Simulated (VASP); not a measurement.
# TiAs (P6_3/mmc) in VASP: further runs, part 2 of 2

VASP 6.6.1. Earlier steps stand in the parts before.

## (3) Single point, r2SCAN

This run uses another cell than the first one, of 17.62 Å³/atom.

POSCAR reads:

```
TiAs
1.0
    3.6705782752      0.0000000000      0.0000000000
   -1.8352891376      3.1788140329      0.0000000000
    0.0000000000      0.0000000000      6.0402726954
Ti As
2 2
Direct
    0.0000000000      0.0000000000      0.5000000000
    0.0000000000      0.0000000000      0.0000000000
    0.6666666667      0.3333333333      0.7500000000
    0.3333333333      0.6666666667      0.2500000000
```

INCAR.step1 reads:

```
SYSTEM = TiAs
PREC = Accurate ; ENCUT = 520
ISMEAR = 0 ; SIGMA = 0.1
LREAL = .FALSE. ; LASPH = .TRUE.
NELM = 80 ; NBANDS = 25
GGA = PE ; ALGO = Normal
EDIFF = 1E-4 ; LWAVE = .TRUE.
LCHARG = .FALSE.
```

INCAR.step2 reads:

```
SYSTEM = TiAs
PREC = Accurate ; ENCUT = 520
EDIFF = 1E-6 ; ISMEAR = 0
SIGMA = 0.1 ; LREAL = .FALSE.
LASPH = .TRUE. ; NELM = 80
ALGO = Normal ; ISIF = 2
LWAVE = .FALSE. ; LCHARG = .FALSE.
METAGGA = R2SCAN ; LMIXTAU = .TRUE.
NBANDS = 25 ; ISTART = 1
```

KPOINTS reads:

```
regular mesh
0
G
  12 12 8
  0 0 0
```

Potentials or basis: VASP PAW PBE potentials, release 64 (Ti_sv, As).

The run is started by

```console
$ cat potpaw_PBE.64/Ti_sv/POTCAR potpaw_PBE.64/As/POTCAR > POTCAR
$ cp INCAR.step1 INCAR
$ mpirun -np 1 vasp_std > vasp.out
$ cp INCAR.step2 INCAR
$ mpirun -np 1 vasp_std > vasp.out
```

OUTCAR:

```text
SYSTEM = TiAs
   PREC = Accurate
   ENCUT = 520
   EDIFF = 1E-6
   ISMEAR = 0
   LREAL = .FALSE.
   LASPH = .TRUE.
   NELM = 80
   ISIF = 2
   METAGGA = R2SCAN
   ISTART = 1

 ion  position               nearest neighbor table
   1  0.000  0.000  0.500-   3 2.60   4 2.60   4 2.60   3 2.60   3 2.60   4 2.60
   2  0.000  0.000  0.000-   3 2.60   4 2.60   4 2.60   3 2.60   3 2.60   4 2.60
   3  0.667  0.333  0.750-   1 2.60   2 2.60   1 2.60   2 2.60   1 2.60   2 2.60
   4  0.333  0.667  0.250-   1 2.60   2 2.60   1 2.60   2 2.60   1 2.60   2 2.60

  LATTYP: Found a hexagonal cell.
 ALAT       =     3.6705782752
 C/A-ratio  =     1.6455915778

  Lattice vectors:

 A1 = (   3.6705782752,   0.0000000000,   0.0000000000)
 A2 = (  -1.8352891376,   3.1788140329,   0.0000000000)
 A3 = (   0.0000000000,   0.0000000000,   6.0402726954)

Analysis of symmetry for initial positions (statically):
=====================================================================
 Subroutine PRICEL returns:
 Original cell was already a primitive cell.

 Routine SETGRP: Setting up the symmetry group for a
 hexagonal supercell.

 Subroutine GETGRP returns: Found 24 space group operations
 (whereof 12 operations were pure point group operations)
 out of a pool of 24 trial point group operations.

The static configuration has the point symmetry D_3d.
 The point group associated with its full space group is D_6h.

Analysis of symmetry for dynamics (positions and initial velocities):
=====================================================================
 Subroutine PRICEL returns:
 Original cell was already a primitive cell.

 Routine SETGRP: Setting up the symmetry group for a
 hexagonal supercell.

 Subroutine GETGRP returns: Found 24 space group operations
 (whereof 12 operations were pure point group operations)
 out of a pool of 24 trial point group operations.

The dynamic configuration has the point symmetry D_3d.
 The point group associated with its full space group is D_6h.

 Subroutine INISYM returns: Found 24 space group operations
 (whereof 12 operations are pure point group operations),
 and found     1 'primitive' translations

----------------------------------------------------------------------------------------

                                     Primitive cell

  volume of cell :      70.4784

  direct lattice vectors                    reciprocal lattice vectors
     3.670578275  0.000000000  0.000000000     0.272436637  0.157291366  0.000000000
    -1.835289138  3.178814033  0.000000000     0.000000000  0.314582731  0.000000000
     0.000000000  0.000000000  6.040272695     0.000000000  0.000000000  0.165555439

  length of vectors
     3.670578275  3.670578275  6.040272695     0.314582731  0.314582731  0.165555439

  position of ions in fractional coordinates (direct lattice)
     0.000000000  0.000000000  0.500000000
     0.000000000  0.000000000  0.000000000
     0.666666667  0.333333333  0.750000000
     0.333333333  0.666666667  0.250000000

  ion indices of the primitive-cell ions
   primitive index   ion index
                 1           1
                 2           2
                 3           3
                 4           4

----------------------------------------------------------------------------------------
[... 27 lines left out ...]
  0.000000  0.000000  0.000000      1.000000
  0.083333  0.000000  0.000000      6.000000
  0.166667 -0.000000  0.000000      6.000000
  0.250000  0.000000  0.000000      6.000000
  0.333333  0.000000  0.000000      6.000000
  0.416667  0.000000  0.000000      6.000000
[... 16 lines left out ...]
  0.250000  0.000000  0.125000     12.000000
  0.333333  0.000000  0.125000     12.000000
 [... further k-points ...]
   k-points           NKPTS =     95   k-points in BZ     NKDIM =     95   number of bands    NBANDS=     25
   number of dos      NEDOS =    301   number of ions     NIONS =      4
   total plane-waves  NPLWV =  37632
   dimension x,y,z NGX =    28 NGY =   28 NGZ =   48
   dimension x,y,z NGXF=    56 NGYF=   56 NGZF=   96
   ions per type =               2   2
   NGX,Y,Z   is equivalent  to a cutoff of  12.68, 12.68, 13.21 a.u.
   NGXF,Y,Z  is equivalent  to a cutoff of  25.36, 25.36, 26.42 a.u.
 SYSTEM =  TiAs
   PREC   = accura    normal or accurate (medium, high low for compatibility)
   ISTART =      1    job   : 0-new  1-cont  2-samecut
   ICHARG =      0    charge: 1-file 2-atom 10-const
   ISPIN  =      1    spin polarized calculation?
   LNONCOLLINEAR =      F non collinear calculations
   LSORBIT =      F    spin-orbit coupling
   LASPH  =      T    aspherical Exc in radial PAW
   ENCUT  =  520.0 eV  38.22 Ry    6.18 a.u.   6.82  6.82 11.23*2*pi/ulx,y,z
   NELM   =     80;   NELMIN=  2; NELMDL=  0     # of ELM steps
   EDIFF  = 0.1E-05   stopping-criterion for ELM
   LREAL  =      F    real-space projection
   EDIFFG = 0.1E-04   stopping-criterion for IOM
   NSW    =      0    number of steps for IOM
   IBRION =     -1    ionic relax: 0-MD 1-quasi-New 2-CG
   NFREE  =      0    steps in history (QN), initial steepest desc. (CG)
   ISIF   =      2    stress and relaxation
   ISYM   =      2    0-nonsym 1-usesym 2-fastsym
   POTIM  = 0.5000    time-step for ionic-motion
   TEBEG  =    0.0;   TEEND  =   0.0 temperature during run
   PSTRESS=    0.0 pullay stress
   NELECT =      34.0000    total number of electrons
   NUPDOWN=      -1.0000    fix difference up-down
   EMIN   =  10.00;   EMAX   =-10.00  energy-range for DOS
   EFERMI =   0.00;   METHOD = LEGACY
   ISMEAR =     0;   SIGMA  =   0.10  broadening in eV -4-tet -1-fermi 0-gaus
   EFERMI_NEDOS =   21; number of points for ismear=-14 and -15
   IALGO  =     38    algorithm
   IMIX   =      4    mixing-type and parameters
     AMIX     =   0.40;   BMIX     =  1.00
     AMIX_MAG =   1.60;   BMIX_MAG =  1.00
  volume/ion in A,a.u.               =      17.62       118.90
  Fermi-wavevector in a.u.,A,eV,Ry     =   1.283953  2.426319 22.429680  1.648535
  Thomas-Fermi vector in A             =   2.416175
   LORBIT       =      0    0 simple, 1 ext, 2 COOP (PROOUT), +10 PAW based schemes
   METAGGA = R2SCAN    functional components
   LHFCALC =     F    Hartree Fock is set to
   AEXX    =    0.0000 exact exchange contribution
   IVDW    =     0    specifies the selected vdW correction
   LEPSILON=     F    determine dielectric tensor
   LRPA    =     F    only Hartree local field effects (RPA)
 non-spin polarized calculation
 Gauss-broadening in eV      SIGMA  =   0.10
  energy-cutoff  :      520.00
  volume of cell :       70.48
 maximum number of plane-waves:      1929
 NGX is ok and might be reduce to    28
   NGX = 13   NGY = 13   NGZ = 23

 number of electron      34.0000003 magnetization

 Free energy of the ion-electron system (eV)
  ---------------------------------------------------
  ext. energy  EPLUGINS =         0.00000000
  ---------------------------------------------------
  free energy    TOTEN  =       -59.56456130 eV

  energy without entropy =      -59.54833564  energy(sigma->0) =      -59.55644847

 E-fermi :   7.7941     XC(G=0): -11.7381

 val. band max:        7.7936986518   @ k =   0.2500   0.2500   0.3750
 cond. band min:       7.8009030851   @ k =   0.0833   0.0000   0.2500
 fundamental gap:      0.0072044333
 Fermi energy:         7.7940572518

 k-point     1 :       0.0000    0.0000    0.0000
  band No.  band energies     occupation
      1     -52.0987      2.00000
      2     -52.0701      2.00000
      3     -27.3685      2.00000
      4     -27.3685      2.00000
      5     -27.3398      2.00000
      6     -27.3376      2.00000
[... 661 lines left out ...]
     24      10.6844      0.00000
     25      11.8647      0.00000

 [... further k-points ...]

------------------------ aborting loop because EDIFF is reached ----------------------------------------

  FORCE on cell =-STRESS in cart. coord.  units (eV):
  Direction    XX          YY          ZZ          XY          YZ          ZX
  --------------------------------------------------------------------------------------
  -------------------------------------------------------------------------------------
  Total        0.1397499      0.1397499      0.1889136     -0.0000000      0.0000000      0.0000000
  in kB        3.1769185      3.1769185      4.2945491     -0.0000000      0.0000000      0.0000000
  external PRESSURE =       3.5494620 kB  Pullay stress =       0.0000000 kB

 VOLUME and BASIS-vectors are now :
 -----------------------------------------------------------------------------
  energy-cutoff  :      520.00
  volume of cell :       70.48
      direct lattice vectors                 reciprocal lattice vectors
     3.670578275  0.000000000  0.000000000     0.272436637  0.157291366  0.000000000
    -1.835289138  3.178814033  0.000000000     0.000000000  0.314582731  0.000000000
     0.000000000  0.000000000  6.040272695     0.000000000  0.000000000  0.165555439

 POSITION                                       TOTAL-FORCE (eV/Angst)
 -----------------------------------------------------------------------------------
      0.00000      0.00000      3.02014        -0.000000      0.000000      0.000000
      0.00000      0.00000      0.00000        -0.000000      0.000000      0.000000
      1.83529      1.05960      4.53020        -0.000000      0.000000      0.000000
     -0.00000      2.11921      1.51007         0.000000     -0.000000     -0.000000
 -----------------------------------------------------------------------------------
    total drift:                               -0.000000      0.000000      0.000000

  FREE ENERGIE OF THE ION-ELECTRON SYSTEM (eV)
  ---------------------------------------------------
  free  energy   TOTEN  =       -59.5645613013 eV

  energy  without entropy=      -59.5483356365  energy(sigma->0) =      -59.55644847
```

It took 14 min on 1 thread of Oxide Virtual Turin-like, shared host; peak memory 0.27 GiB.

What came out:

```yaml
Free_energy: -59.5646 eV
Pressure: 0.4 GPa
Band_gap_on_the_k_mesh: zero (bands 17 and 18 overlap by 0.84 eV)
```

Stress tensor (GPa, compression positive):
```
0.32 0.00 0.00
0.00 0.32 0.00
0.00 0.00 0.43
```

Levels at points of the mesh, in eV from the Fermi level:
```csv
k point,band 15,band 16,band 17,band 18,band 19,band 20
"(0.00, 0.00, 0.00)",-0.18,-0.18,-0.14,-0.14,0.52,0.63
"(0.50, 0.00, 0.00)",-3.22,-1.73,-1.63,0.60,0.96,1.14
"(0.00, 0.00, 0.50)",-2.26,-2.26,0.44,0.44,0.44,0.44
"(0.50, 0.00, 0.50)",-2.61,-2.61,-0.36,-0.36,1.28,1.28
```

Caveat: the PAW data sets were made with another functional, which shifts forces and pressure a little.
